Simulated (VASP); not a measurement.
Wanted: the native input for a VASP 6.6.1 run.

* Task: single point
* Functional: PBE
* Potentials or basis: VASP PAW PBE potentials, release 64 (Cl, Bi_d, Ag, S)
* Cutoff: 520 eV
* k mesh: 2 × 2 × 2
* Occupations: fermi-dirac, width 0.05 eV
* Spin: no spin polarisation
* Dipole correction: no
* Further INCAR settings: LREAL = Auto; ALGO = Fast; EDIFF = 1e-07; NBANDS = 100

The structure of Ag4Bi3S4Cl8 (a cell with a defect) lies in POSCAR:

```
Ag4Bi3S4Cl8
1.0
    7.9637200000      0.0000000000      0.0000000000
    1.9909300000     -6.8747500000      0.0000000000
    0.0000000000      0.0000000000     -8.8481320000
Cl Bi Ag S
8 3 4 4
Direct
    0.1074384248      0.3562337540      0.4353281574
    0.3425385535      0.6508641041      0.9476616081
    0.3424944523      0.6508024292      0.5510441074
    0.1074016648      0.3563953598      0.0632239664
    0.7170951736      0.2887373359      0.5445902028
    0.7998094669      0.7722392814      0.9517804436
    0.7998871414      0.7719983999      0.5469544306
    0.7170623376      0.2888842503     -0.0454962697
    0.3566231990      0.5800699662      0.2493722969
    0.8793769226      0.4352596094      0.7495145868
    0.8601348419      0.5933623768      0.2493681152
    0.0568658922     -0.0280642932      0.5024463921
    0.0569377544     -0.0281553511     -0.0037487009
    0.4580264162     -0.0154425979      0.5120909137
    0.4579743011     -0.0153772864     -0.0133101541
    0.3566096562      0.1514616532      0.7493700365
    0.0512184772      0.8392798284      0.2493628034
    1.1183262421      0.0854851449      0.7493554572
    0.5071010312      0.8634117604      0.2493837117
```

The input as run:

INCAR

```
PREC = Accurate
ENCUT = 520
EDIFF = 1E-7
ISMEAR = -1
SIGMA = 0.05
LREAL = Auto
LASPH = T
NELM = 100
ALGO = Fast
ISIF = 2
LWAVE = F
LCHARG = F
GGA = PE
NBANDS = 100
```

KPOINTS

```
regular mesh
0
Gamma
  2 2 2
```

Potentials or basis: VASP PAW PBE potentials, release 64 (Cl, Bi_d, Ag, S).

Run with:

```console
$ cat potpaw_PBE.64/Cl/POTCAR potpaw_PBE.64/Bi_d/POTCAR potpaw_PBE.64/Ag/POTCAR potpaw_PBE.64/S/POTCAR > POTCAR
$ mpirun -np 1 vasp_std > vasp.out
```

It gave:

```
Pressure               : 2.0 GPa
Largest force          : 0.096 eV/Å
Band gap on the k mesh : none (metal or under the smearing width)
```

Caveat: the k mesh is coarse (spacing up to 0.46 Å⁻¹), so the values aren't converged; spin-orbit coupling is left out, which moves the levels of the heavy elements; an odd number of electrons without spin polarisation forces a metal; a magnetic or distorted state may lie lower.

It took 8.2 min on 1 thread of Intel(R) Xeon(R) Platinum 8488C (Sapphire Rapids), with other jobs on the host, peak memory 0.64 GiB.
